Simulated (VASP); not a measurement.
Here is a VASP 6.6.1 calculation.

The input INCAR:

```
SYSTEM = LuSi2
PREC = Accurate
ENCUT = 520
EDIFF = 1E-8
ISMEAR = -1
SIGMA = 0.05
LREAL = .False.
LASPH = .True.
NELM = 120
ALGO = Normal
ISIF = 2
LWAVE = .False.
LCHARG = .False.
GGA = PS
LEFG = .True.
NBANDS = 24
GGA_COMPAT = .False.
```

KPOINTS

```
Automatic mesh
0
Gamma
  13 13 10
  0 0 0
```

The input POSCAR:

```
LuSi2
1.0
    3.7993498420      0.0000000000      0.0000000000
   -1.8996749210      3.2903334810      0.0000000000
    0.0000000000      0.0000000000      4.1032955855
Lu Si
1 2
Direct
    0.0000000000      0.0000000000      0.0000000000
    0.3333333333      0.6666666667      0.5000000000
    0.6666666667      0.3333333333      0.5000000000
```

Potentials or basis: VASP PAW PBE potentials, release 64 (Lu, Si).

Run with:

```console
$ cat potpaw_PBE.64/Lu/POTCAR potpaw_PBE.64/Si/POTCAR > POTCAR
$ mpirun -np 1 vasp_std > vasp.out
```

Q: Estimate the pressure.

A: 7.8 GPa.

Q: What does it give for the band gap on the k mesh?

A: Zero (an odd number of electrons rules out a gap without spin polarisation).

Stress tensor (GPa, compression positive):
```
15.45  0.00  0.00
 0.00 15.45  0.00
 0.00  0.00 -7.37
```

Caveat: the cell stands under pressure; without QUAD_EFG the Cq values of the log hold for a quadrupole moment of 1 mb, not for the nuclei; the PAW data sets were made with another functional, which shifts forces and pressure a little; spin-orbit coupling is left out, which moves the levels of the heavy elements.

The VASP run behind this (3 atoms in its input) took 3.6 min of wall time on one MPI rank of AMD EPYC 7R13. The host was shared with other jobs, which can slow a run.
